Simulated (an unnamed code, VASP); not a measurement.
# Al36N36O (start site: O_i (void)) in two plane-wave programs

Aim: how closely do two programs agree when they are given the same cell, functional and k mesh? Of the first pair: The structure shown is the start of the unnamed-code relaxation below; VASP solves that cell, so the two are compared at the walk's first step.

Method: plane waves, with VASP 6.6.1 beside it; r2SCAN, in the unnamed code.

## (1) The starting structure

The cell holds 73 atoms: 36 Al, 36 N and 1 O. Cell: a = 9.320 Å, b = 9.320 Å, c = 9.956 Å, α = 90.0°, β = 90.0°, γ = 120.0°. It derives from AlN (AlN (P6_3mc)). Nearest the centre at fractional (0.667, 0.667, 0.345): O73 at 0.05 Å, Al17 at 2.00 Å, N57 at 2.01 Å, N69 at 2.04 Å, Al33 at 2.05 Å, N53 at 2.06 Å, Al21 at 2.06 Å, N70 at 2.32 Å.

As a file:

```cif
data_structure
_symmetry_space_group_name_H-M 'P 1'
_symmetry_Int_Tables_number 1
_cell_length_a 9.3196
_cell_length_b 9.3196
_cell_length_c 9.9565
_cell_angle_alpha 90.000
_cell_angle_beta 90.000
_cell_angle_gamma 120.000
_cell_volume 748.91
loop_
_atom_site_label
_atom_site_type_symbol
_atom_site_fract_x
_atom_site_fract_y
_atom_site_fract_z
_atom_site_occupancy
Al1 Al 0.22777 0.11184 0.25078 1
Al2 Al 0.11250 0.22032 0.50385 1
Al3 Al 0.22600 0.11415 0.74577 1
Al4 Al 0.11339 0.22796 0.00142 1
Al5 Al 0.22200 0.44192 0.25409 1
Al6 Al 0.11700 0.55918 0.50103 1
Al7 Al 0.21613 0.44229 0.74926 1
Al8 Al 0.11041 0.55850 0.00353 1
Al9 Al 0.22535 0.78388 0.24872 1
Al10 Al 0.11152 0.88861 0.50459 1
Al11 Al 0.22473 0.77454 0.75146 1
Al12 Al 0.10781 0.89147 0.99807 1
Al13 Al 0.55475 0.10548 0.25050 1
Al14 Al 0.44386 0.21976 0.50417 1
Al15 Al 0.55891 0.11117 0.75354 1
Al16 Al 0.44124 0.22075 0.99530 1
Al17 Al 0.55534 0.44587 0.25441 1
Al18 Al 0.44016 0.55237 0.49611 1
Al19 Al 0.55816 0.44531 0.75414 1
Al20 Al 0.44748 0.56027 0.99640 1
Al21 Al 0.55044 0.77499 0.24677 1
Al22 Al 0.44073 0.88281 0.49884 1
Al23 Al 0.55265 0.77169 0.75050 1
Al24 Al 0.44009 0.88293 0.00008 1
Al25 Al 0.89284 0.11584 0.24672 1
Al26 Al 0.77687 0.22664 0.49762 1
Al27 Al 0.88316 0.10827 0.75151 1
Al28 Al 0.78162 0.22691 0.99663 1
Al29 Al 0.88341 0.43932 0.24888 1
Al30 Al 0.77649 0.55864 0.50306 1
Al31 Al 0.89031 0.44299 0.74515 1
Al32 Al 0.77647 0.55944 0.99714 1
Al33 Al 0.88939 0.78259 0.24699 1
Al34 Al 0.77746 0.88371 0.50136 1
Al35 Al 0.89174 0.77563 0.74665 1
Al36 Al 0.78166 0.89462 0.00125 1
N37 N 0.22107 0.11482 0.43753 1
N38 N 0.11501 0.22746 0.19280 1
N39 N 0.22538 0.11687 0.93857 1
N40 N 0.11265 0.22390 0.69519 1
N41 N 0.22392 0.44017 0.43987 1
N42 N 0.11623 0.56112 0.19072 1
N43 N 0.22150 0.43919 0.93843 1
N44 N 0.11064 0.54997 0.69054 1
N45 N 0.22735 0.77777 0.43894 1
N46 N 0.10704 0.89087 0.18991 1
N47 N 0.22607 0.78030 0.93650 1
N48 N 0.11539 0.89210 0.69389 1
N49 N 0.56139 0.11444 0.44205 1
N50 N 0.43981 0.22136 0.19344 1
N51 N 0.55671 0.11568 0.94362 1
N52 N 0.44021 0.21936 0.68680 1
N53 N 0.54951 0.44026 0.44028 1
N54 N 0.44234 0.55091 0.19372 1
N55 N 0.55170 0.44643 0.94180 1
N56 N 0.44984 0.55666 0.69236 1
N57 N 0.56093 0.77928 0.44263 1
N58 N 0.44062 0.88311 0.18881 1
N59 N 0.55002 0.77741 0.94064 1
N60 N 0.44248 0.89034 0.68622 1
N61 N 0.89126 0.11287 0.43579 1
N62 N 0.77638 0.21764 0.19367 1
N63 N 0.89106 0.10962 0.93636 1
N64 N 0.77743 0.21688 0.69171 1
N65 N 0.88828 0.44468 0.43543 1
N66 N 0.77265 0.55457 0.18800 1
N67 N 0.89172 0.44194 0.94294 1
N68 N 0.77944 0.55135 0.68929 1
N69 N 0.89258 0.78036 0.43643 1
N70 N 0.77931 0.88682 0.19447 1
N71 N 0.89394 0.78276 0.94218 1
N72 N 0.77808 0.88715 0.68570 1
O73 O 0.66817 0.66226 0.34566 1
```

## (2) the unnamed code: relaxation, r2SCAN

The unnamed code runs on its PAW soft_1 files.

The two programs are compared at the cell with which this relaxation starts, whose forces are those of its first step.

Contents of input.yaml:

```yaml
crystal:
  lattice:
    - [9.31956554, 9.0e-08, 0.0]
    - [-4.65978284, 8.07098046, 0.0]
    - [0.0, 0.0, 9.95647772]
  atoms:
    - { symbol: Al, position: [0.22222222, 0.11111111, 0.24960167] }
    - { symbol: Al, position: [0.11111111, 0.22222222, 0.49960167] }
    - { symbol: "N", position: [0.22222222, 0.11111111, 0.44039833] }
    - { symbol: "N", position: [0.11111111, 0.22222222, 0.19039833] }
    - { symbol: Al, position: [0.22222222, 0.11111111, 0.74960167] }
    - { symbol: Al, position: [0.11111111, 0.22222222, 0.99960167] }
    - { symbol: "N", position: [0.22222222, 0.11111111, 0.94039833] }
    - { symbol: "N", position: [0.11111111, 0.22222222, 0.69039833] }
    - { symbol: Al, position: [0.22222222, 0.44444444, 0.24960167] }
    - { symbol: Al, position: [0.11111111, 0.55555556, 0.49960167] }
    - { symbol: "N", position: [0.22222222, 0.44444444, 0.44039833] }
    - { symbol: "N", position: [0.11111111, 0.55555556, 0.19039833] }
    - { symbol: Al, position: [0.22222222, 0.44444444, 0.74960167] }
    - { symbol: Al, position: [0.11111111, 0.55555556, 0.99960167] }
    - { symbol: "N", position: [0.22222222, 0.44444444, 0.94039833] }
    - { symbol: "N", position: [0.11111111, 0.55555556, 0.69039833] }
    - { symbol: Al, position: [0.22222222, 0.77777778, 0.24960167] }
    - { symbol: Al, position: [0.11111111, 0.88888889, 0.49960167] }
    - { symbol: "N", position: [0.22222222, 0.77777778, 0.44039833] }
    - { symbol: "N", position: [0.11111111, 0.88888889, 0.19039833] }
    - { symbol: Al, position: [0.22222222, 0.77777778, 0.74960167] }
    - { symbol: Al, position: [0.11111111, 0.88888889, 0.99960167] }
    - { symbol: "N", position: [0.22222222, 0.77777778, 0.94039833] }
    - { symbol: "N", position: [0.11111111, 0.88888889, 0.69039833] }
    - { symbol: Al, position: [0.55555556, 0.11111111, 0.24960167] }
    - { symbol: Al, position: [0.44444444, 0.22222222, 0.49960167] }
    - { symbol: "N", position: [0.55555556, 0.11111111, 0.44039833] }
    - { symbol: "N", position: [0.44444444, 0.22222222, 0.19039833] }
    - { symbol: Al, position: [0.55555556, 0.11111111, 0.74960167] }
    - { symbol: Al, position: [0.44444444, 0.22222222, 0.99960167] }
    - { symbol: "N", position: [0.55555556, 0.11111111, 0.94039833] }
    - { symbol: "N", position: [0.44444444, 0.22222222, 0.69039833] }
    - { symbol: Al, position: [0.55555556, 0.44444444, 0.24960167] }
    - { symbol: Al, position: [0.44444444, 0.55555556, 0.49960167] }
    - { symbol: "N", position: [0.55555556, 0.44444444, 0.44039833] }
    - { symbol: "N", position: [0.44444444, 0.55555556, 0.19039833] }
    - { symbol: Al, position: [0.55555556, 0.44444444, 0.74960167] }
    - { symbol: Al, position: [0.44444444, 0.55555556, 0.99960167] }
    - { symbol: "N", position: [0.55555556, 0.44444444, 0.94039833] }
    - { symbol: "N", position: [0.44444444, 0.55555556, 0.69039833] }
    - { symbol: Al, position: [0.55555556, 0.77777778, 0.24960167] }
    - { symbol: Al, position: [0.44444444, 0.88888889, 0.49960167] }
    - { symbol: "N", position: [0.55555556, 0.77777778, 0.44039833] }
    - { symbol: "N", position: [0.44444444, 0.88888889, 0.19039833] }
    - { symbol: Al, position: [0.55555556, 0.77777778, 0.74960167] }
    - { symbol: Al, position: [0.44444444, 0.88888889, 0.99960167] }
    - { symbol: "N", position: [0.55555556, 0.77777778, 0.94039833] }
    - { symbol: "N", position: [0.44444444, 0.88888889, 0.69039833] }
    - { symbol: Al, position: [0.88888889, 0.11111111, 0.24960167] }
    - { symbol: Al, position: [0.77777778, 0.22222222, 0.49960167] }
    - { symbol: "N", position: [0.88888889, 0.11111111, 0.44039833] }
    - { symbol: "N", position: [0.77777778, 0.22222222, 0.19039833] }
    - { symbol: Al, position: [0.88888889, 0.11111111, 0.74960167] }
    - { symbol: Al, position: [0.77777778, 0.22222222, 0.99960167] }
    - { symbol: "N", position: [0.88888889, 0.11111111, 0.94039833] }
    - { symbol: "N", position: [0.77777778, 0.22222222, 0.69039833] }
    - { symbol: Al, position: [0.88888889, 0.44444444, 0.24960167] }
    - { symbol: Al, position: [0.77777778, 0.55555556, 0.49960167] }
    - { symbol: "N", position: [0.88888889, 0.44444444, 0.44039833] }
    - { symbol: "N", position: [0.77777778, 0.55555556, 0.19039833] }
    - { symbol: Al, position: [0.88888889, 0.44444444, 0.74960167] }
    - { symbol: Al, position: [0.77777778, 0.55555556, 0.99960167] }
    - { symbol: "N", position: [0.88888889, 0.44444444, 0.94039833] }
    - { symbol: "N", position: [0.77777778, 0.55555556, 0.69039833] }
    - { symbol: Al, position: [0.88888889, 0.77777778, 0.24960167] }
    - { symbol: Al, position: [0.77777778, 0.88888889, 0.49960167] }
    - { symbol: "N", position: [0.88888889, 0.77777778, 0.44039833] }
    - { symbol: "N", position: [0.77777778, 0.88888889, 0.19039833] }
    - { symbol: Al, position: [0.88888889, 0.77777778, 0.74960167] }
    - { symbol: Al, position: [0.77777778, 0.88888889, 0.99960167] }
    - { symbol: "N", position: [0.88888889, 0.77777778, 0.94039833] }
    - { symbol: "N", position: [0.77777778, 0.88888889, 0.69039833] }
    - { symbol: O, position: [0.666667, 0.666667, 0.345] }
  host:
    repeats: [3, 3, 2]
    atoms:
      - { symbol: Al, position: [0.66666667, 0.33333333, 0.49920333] }
      - { symbol: Al, position: [0.33333333, 0.66666667, 0.99920333] }
      - { symbol: "N", position: [0.66666667, 0.33333333, 0.88079667] }
      - { symbol: "N", position: [0.33333333, 0.66666667, 0.38079667] }
basis:
  ecutwfc: 500
  xc_grid: 2
hamiltonian:
  xc: r2scan
  pseudopotentials: { kind: paw, paw: { folder: soft_1 } }
kpoints:
  mp_grid: { grid: [1, 1, 1], shift: [0.25, 0.25, 0.25] }
scf:
  occupations: { method: fixed }
  max_iter: 60
output:
  forces: true
  charged_corrections:
    epsilon: [4.49, 4.49, 4.72]
    static_epsilon: [8.15, 8.15, 9.65]
    defect_position: [0.666667, 0.666667, 0.345]
relax:
  f_tol: 0.02
  max_steps: 80
  random_displacement: { amplitude: 0.05, seed: 1598 }
checkpoint:
  write: "../q0.relax.run"
  compress: false
  write_wavefunctions: true
  write_every: 100000
```

Command:

```
> dft run input.yaml --threads 4 --pin off --max-ram 7536MiB --backend cpu --events-out ev --progress --plain --runs-dir out
```

Numbers of over 12 decimals in the logs are rounded to 6 here.

The log of the run:

```text
Engine: dft, aarch64-unknown-linux-gnu
Pseudopotentials: kind: paw
Pseudopotential: Al, paw, valence charge 3, recommended cutoff 500 eV (meta_gga), soft_1/Al.paw
Pseudopotential: N, paw, valence charge 5, recommended cutoff 500 eV (meta_gga), soft_1/N.paw
Pseudopotential: O, paw, valence charge 6, recommended cutoff 500 eV (meta_gga), soft_1/O.paw
Functional definition: r2SCAN
  parameter k0 = 0.174
  parameter k1 = 0.065
  parameter a1 = 4.9479
  exchange = r2scan_x(k0 = k0, k1 = k1, a1 = a1)
  correlation = r2scan_c
Crystal: 73 atoms, lattice volume = 748.907 Å³
Basis set: ecut = 500 eV, 18913 PW (Γ), exchange–correlation on 144×144×150 points (8 copies of the dense FFT grid, shifted against one another)
Bands: 220, of which v1, the nominal top of the filled ones, is band 147 counted from 1 (146 counted from 0)
Symmetry: 1 space group operations
k-points: 1
Non-local potential: Al, projectors of the file, l = 0: 2, l = 1: 2, l = 2: 1
Non-local potential: N, projectors of the file, l = 0: 2, l = 1: 2, l = 2: 1
Non-local potential: O, projectors of the file, l = 0: 2, l = 1: 2, l = 2: 1
PAW form: soft (Blöchl's): semilocal exchange-correlation on the pseudo side does not see the compensation charge
PAW frozen core: Al, regenerated for the run's functional (the file was generated under x = pbe(κ = 0.804, μ = 0.219515), c = pbe(β = 0.066725))
PAW frozen core: N, regenerated for the run's functional (the file was generated under x = pbe(κ = 0.804, μ = 0.219515), c = pbe(β = 0.066725))
PAW frozen core: O, regenerated for the run's functional (the file was generated under x = pbe(κ = 0.804, μ = 0.219515), c = pbe(β = 0.066725))
PAW one-centre angular grid: Al, 302 points (default); XC on 160 Gauss nodes
PAW one-centre angular grid: N, 302 points (default); XC on 160 Gauss nodes
PAW one-centre angular grid: O, 302 points (default); XC on 160 Gauss nodes
Initial density: superposition of atomic densities (chi_scale 0.1, normalization cell, long waves kept (reshape's long-wave potential 0.40 eV rms))
Initial wavefunctions: pseudopotential atomic-orbital guess
Functional: x = r2scan, c = r2scan; τ floored in thin density (d = 2e-4 eV/Å³)
SCF iter   1: F=—  HF=-34023.118995 eV  |F-HF|=—  |Δ(HF+E_count)|=         —  Δρ=1.40e-1  dr2=1.80e2  dr2_τ=2.01e1  ethr=3.10e-3  ⟨swp⟩=6.0  Hψ=752  notcnv=0  defer=70
preconditioner: auto → Resta (q_TF=auto, 2.335 Å⁻¹)  ε∞=3.3  [insulator: Δε(μ)=0.098 eV  Ē_g=15.204 eV  n_scr=156 (ndim 8)  ℏωp=23.3 eV  f_vac=0.000  ε∞_Penn≈3.3]
SCF iter   2: F=—  HF=-33980.488315 eV  |F-HF|=—  |Δ(HF+E_count)|=    4.26e1  Δρ=5.64e-2  dr2=1.76e1  dr2_τ=4.66e0  ethr=3.10e-3  ⟨swp⟩=4.0  Hψ=386  notcnv=0  defer=69
SCF iter   3: F=—  HF=-33984.828992 eV  |F-HF|=—  |Δ(HF+E_count)|=    4.34e0  Δρ=3.85e-2  dr2=9.34e0  dr2_τ=9.38e-1  ethr=3.10e-3  ⟨swp⟩=3.0  Hψ=380  notcnv=0  defer=69
SCF iter   4: F=—  HF=-33983.911363 eV  |F-HF|=—  |Δ(HF+E_count)|=   9.18e-1  Δρ=2.38e-2  dr2=3.01e0  dr2_τ=3.37e-1  ethr=3.10e-3  ⟨swp⟩=3.0  Hψ=380  notcnv=0  defer=69
SCF iter   5: F=—  HF=-33984.196737 eV  |F-HF|=—  |Δ(HF+E_count)|=   2.85e-1  Δρ=1.94e-2  dr2=2.39e0  dr2_τ=1.75e-1  ethr=1.02e-3  ⟨swp⟩=2.0  Hψ=378  notcnv=0  defer=70
SCF iter   6: F=—  HF=-33984.105609 eV  |F-HF|=—  |Δ(HF+E_count)|=   9.11e-2  Δρ=1.98e-2  dr2=2.54e0  dr2_τ=1.13e-1  ethr=8.14e-4  ⟨swp⟩=2.0  Hψ=154  notcnv=0  defer=69
SCF iter   7: F=—  HF=-33983.964283 eV  |F-HF|=—  |Δ(HF+E_count)|=   1.41e-1  Δρ=9.84e-3  dr2=4.40e-1  dr2_τ=1.21e-2  ethr=8.14e-4  ⟨swp⟩=2.0  Hψ=229  notcnv=0  defer=69
SCF iter   8: F=—  HF=-33983.971502 eV  |F-HF|=—  |Δ(HF+E_count)|=   7.22e-3  Δρ=1.60e-2  dr2=1.26e0  dr2_τ=5.63e-2  ethr=1.50e-4  ⟨swp⟩=3.0  Hψ=301  notcnv=0  defer=71  recentre
SCF iter   9: F=—  HF=-33983.951113 eV  |F-HF|=—  |Δ(HF+E_count)|=   2.04e-2  Δρ=7.08e-3  dr2=2.67e-1  dr2_τ=8.95e-3  ethr=1.50e-4  ⟨swp⟩=2.0  Hψ=152  notcnv=0  defer=70
SCF iter  10: F=—  HF=-33983.944556 eV  |F-HF|=—  |Δ(HF+E_count)|=   6.56e-3  Δρ=4.40e-3  dr2=9.77e-2  dr2_τ=4.80e-3  ethr=9.08e-5  ⟨swp⟩=2.0  Hψ=152  notcnv=0  defer=70
SCF iter  11: F=—  HF=-33983.944372 eV  |F-HF|=—  |Δ(HF+E_count)|=   1.84e-4  Δρ=4.07e-3  dr2=9.01e-2  dr2_τ=5.91e-3  ethr=3.32e-5  ⟨swp⟩=2.0  Hψ=152  notcnv=0  defer=70
SCF iter  12: F=—  HF=-33983.942273 eV  |F-HF|=—  |Δ(HF+E_count)|=   2.10e-3  Δρ=1.85e-3  dr2=1.46e-2  dr2_τ=6.89e-4  ethr=3.06e-5  ⟨swp⟩=2.0  Hψ=152  notcnv=0  defer=69
SCF iter  13: F=—  HF=-33983.941909 eV  |F-HF|=—  |Δ(HF+E_count)|=   3.64e-4  Δρ=6.44e-4  dr2=1.09e-3  dr2_τ=1.28e-4  ethr=4.95e-6  ⟨swp⟩=2.0  Hψ=152  notcnv=0  defer=69
SCF iter  14: F=—  HF=-33983.941298 eV  |F-HF|=—  |Δ(HF+E_count)|=   6.11e-4  Δρ=6.20e-4  dr2=1.64e-3  dr2_τ=7.02e-5  ethr=3.69e-7  ⟨swp⟩=2.0  Hψ=367  notcnv=0  defer=69
[...]
atom  64  N      0.00015691    -0.00064308     0.00128587
  atom  65  Al    -0.00250059     0.00124604     0.00034695
  atom  66  Al    -0.00019372     0.00072300    -0.00039859
  atom  67  N      0.00241348    -0.00065169    -0.00111405
  atom  68  N      0.00072253     0.00011376    -0.00045501
  atom  69  Al    -0.00138552     0.00092102    -0.00081124
  atom  70  Al    -0.00027118    -0.00048905     0.00147812
  atom  71  N      0.00037407    -0.00010137    -0.00008285
  atom  72  N      0.00136643     0.00086676     0.00251161
  atom  73  O     -0.00500390    -0.00163693    -0.01240881
  max |Σ_I F_I| component: 1.78e-2 eV/Å
--- Band table (eV) ---
  k-point 0: bands = [... 143 lower, 6.6573, 6.7543, 7.1256, 7.1698, 12.8297, 12.9540, 13.0551, 13.1539, ... 69 higher]
--- Relaxed structure (19 steps of the walk, 17 accepted, 0 SCFs on fresh bases) ---
  F+E_penalty+E_count = -33990.97674737 eV   max|allowed force component| = 1.262e-2 eV/Å
  atoms:
    - { symbol: Al, position: [0.223670, 0.109348, 0.249443] }
    - { symbol: Al, position: [0.111240, 0.219220, 0.498781] }
    - { symbol: N, position: [0.223569, 0.109630, 0.440045] }
    - { symbol: N, position: [0.113515, 0.221114, 0.190599] }
    - { symbol: Al, position: [0.223512, 0.109274, 0.749394] }
    - { symbol: Al, position: [0.111915, 0.220147, 1.000505] }
    - { symbol: N, position: [0.223438, 0.109494, 0.940435] }
    - { symbol: N, position: [0.113467, 0.220586, 0.688966] }
    - { symbol: Al, position: [0.224477, 0.443367, 0.248624] }
    - { symbol: Al, position: [0.111291, 0.553169, 0.498815] }
    - { symbol: N, position: [0.221498, 0.440766, 0.439647] }
    - { symbol: N, position: [0.111868, 0.553191, 0.191071] }
    - { symbol: Al, position: [0.219298, 0.440154, 0.751908] }
    - { symbol: Al, position: [0.110672, 0.552850, 1.000837] }
    - { symbol: N, position: [0.219789, 0.441268, 0.940520] }
    - { symbol: N, position: [0.111505, 0.552992, 0.689700] }
    - { symbol: Al, position: [0.224422, 0.776004, 0.248812] }
    - { symbol: Al, position: [0.111437, 0.887241, 0.498885] }
    - { symbol: N, position: [0.221391, 0.776065, 0.439765] }
    - { symbol: N, position: [0.113629, 0.886996, 0.190703] }
    - { symbol: Al, position: [0.219407, 0.774112, 0.751930] }
    - { symbol: Al, position: [0.111951, 0.886808, 1.000557] }
    - { symbol: N, position: [0.219859, 0.774016, 0.940602] }
    - { symbol: N, position: [0.113651, 0.887497, 0.689062] }
    - { symbol: Al, position: [0.556184, 0.106867, 0.249019] }
    - { symbol: Al, position: [0.445656, 0.220575, 0.498689] }
    - { symbol: N, position: [0.554859, 0.106922, 0.440385] }
    - { symbol: N, position: [0.446655, 0.220635, 0.191641] }
    - { symbol: Al, position: [0.557447, 0.111910, 0.751380] }
    - { symbol: Al, position: [0.445690, 0.220431, 1.001355] }
    - { symbol: N, position: [0.557746, 0.112187, 0.940439] }
    - { symbol: N, position: [0.445742, 0.220166, 0.689256] }
    - { symbol: Al, position: [0.556180, 0.444461, 0.249081] }
    - { symbol: Al, position: [0.435312, 0.539426, 0.510762] }
    - { symbol: N, position: [0.554886, 0.443931, 0.440552] }
    - { symbol: N, position: [0.443449, 0.550167, 0.182329] }
    - { symbol: Al, position: [0.557581, 0.440603, 0.751260] }
    - { symbol: Al, position: [0.442697, 0.548561, 0.992311] }
    - { symbol: N, position: [0.557911, 0.441113, 0.940249] }
    - { symbol: N, position: [0.441844, 0.547800, 0.699737] }
    - { symbol: Al, position: [0.563899, 0.779179, 0.201987] }
    - { symbol: Al, position: [0.435362, 0.891571, 0.510629] }
    - { symbol: N, position: [0.537204, 0.766688, 0.494109] }
    - { symbol: N, position: [0.443619, 0.887537, 0.182975] }
    - { symbol: Al, position: [0.557656, 0.776325, 0.746420] }
    - { symbol: Al, position: [0.442711, 0.889102, 0.992646] }
    - { symbol: N, position: [0.557190, 0.776438, 0.942238] }
    - { symbol: N, position: [0.441971, 0.888575, 0.699533] }
[...]
- { symbol: Al, position: [0.889223, 0.442112, 0.249839] }
    - { symbol: Al, position: [0.778720, 0.554432, 0.498764] }
    - { symbol: N, position: [0.888385, 0.441929, 0.440016] }
    - { symbol: N, position: [0.778972, 0.554311, 0.190781] }
    - { symbol: Al, position: [0.889186, 0.442055, 0.749306] }
    - { symbol: Al, position: [0.779602, 0.553879, 1.000016] }
    - { symbol: N, position: [0.889359, 0.442386, 0.940242] }
    - { symbol: N, position: [0.778429, 0.552671, 0.689098] }
    - { symbol: Al, position: [0.890030, 0.778044, 0.248495] }
    - { symbol: Al, position: [0.782027, 0.888547, 0.503994] }
    - { symbol: N, position: [0.891286, 0.776758, 0.441106] }
    - { symbol: N, position: [0.793996, 0.894357, 0.171167] }
    - { symbol: Al, position: [0.892405, 0.774786, 0.748149] }
    - { symbol: Al, position: [0.787643, 0.891351, 0.986151] }
    - { symbol: N, position: [0.892743, 0.773506, 0.936473] }
    - { symbol: N, position: [0.784440, 0.889355, 0.696322] }
    - { symbol: O, position: [0.630435, 0.810906, 0.367730] }
```

Elapsed: 4.4 min, on 4 threads of Arm Neoverse V1, shared host; peak memory 1.6 GiB.

(Part 1 of 2 ends here.)

[Lines on the potential files, build, host, timing and source positions are cut from VASP's logs without a mark.]

[Logs are printed without paths, hosts, clocks, repeated set-up lines and the standing remarks that a program may print on its own settings, such as how far it seeks lower states.]

[Hosts, paths, dates, database ids (printed as entryN), source tags and the programs' standing remarks are cut or masked in the printed files.]

[VASP runs that did not converge can be left out without a line of their own.]
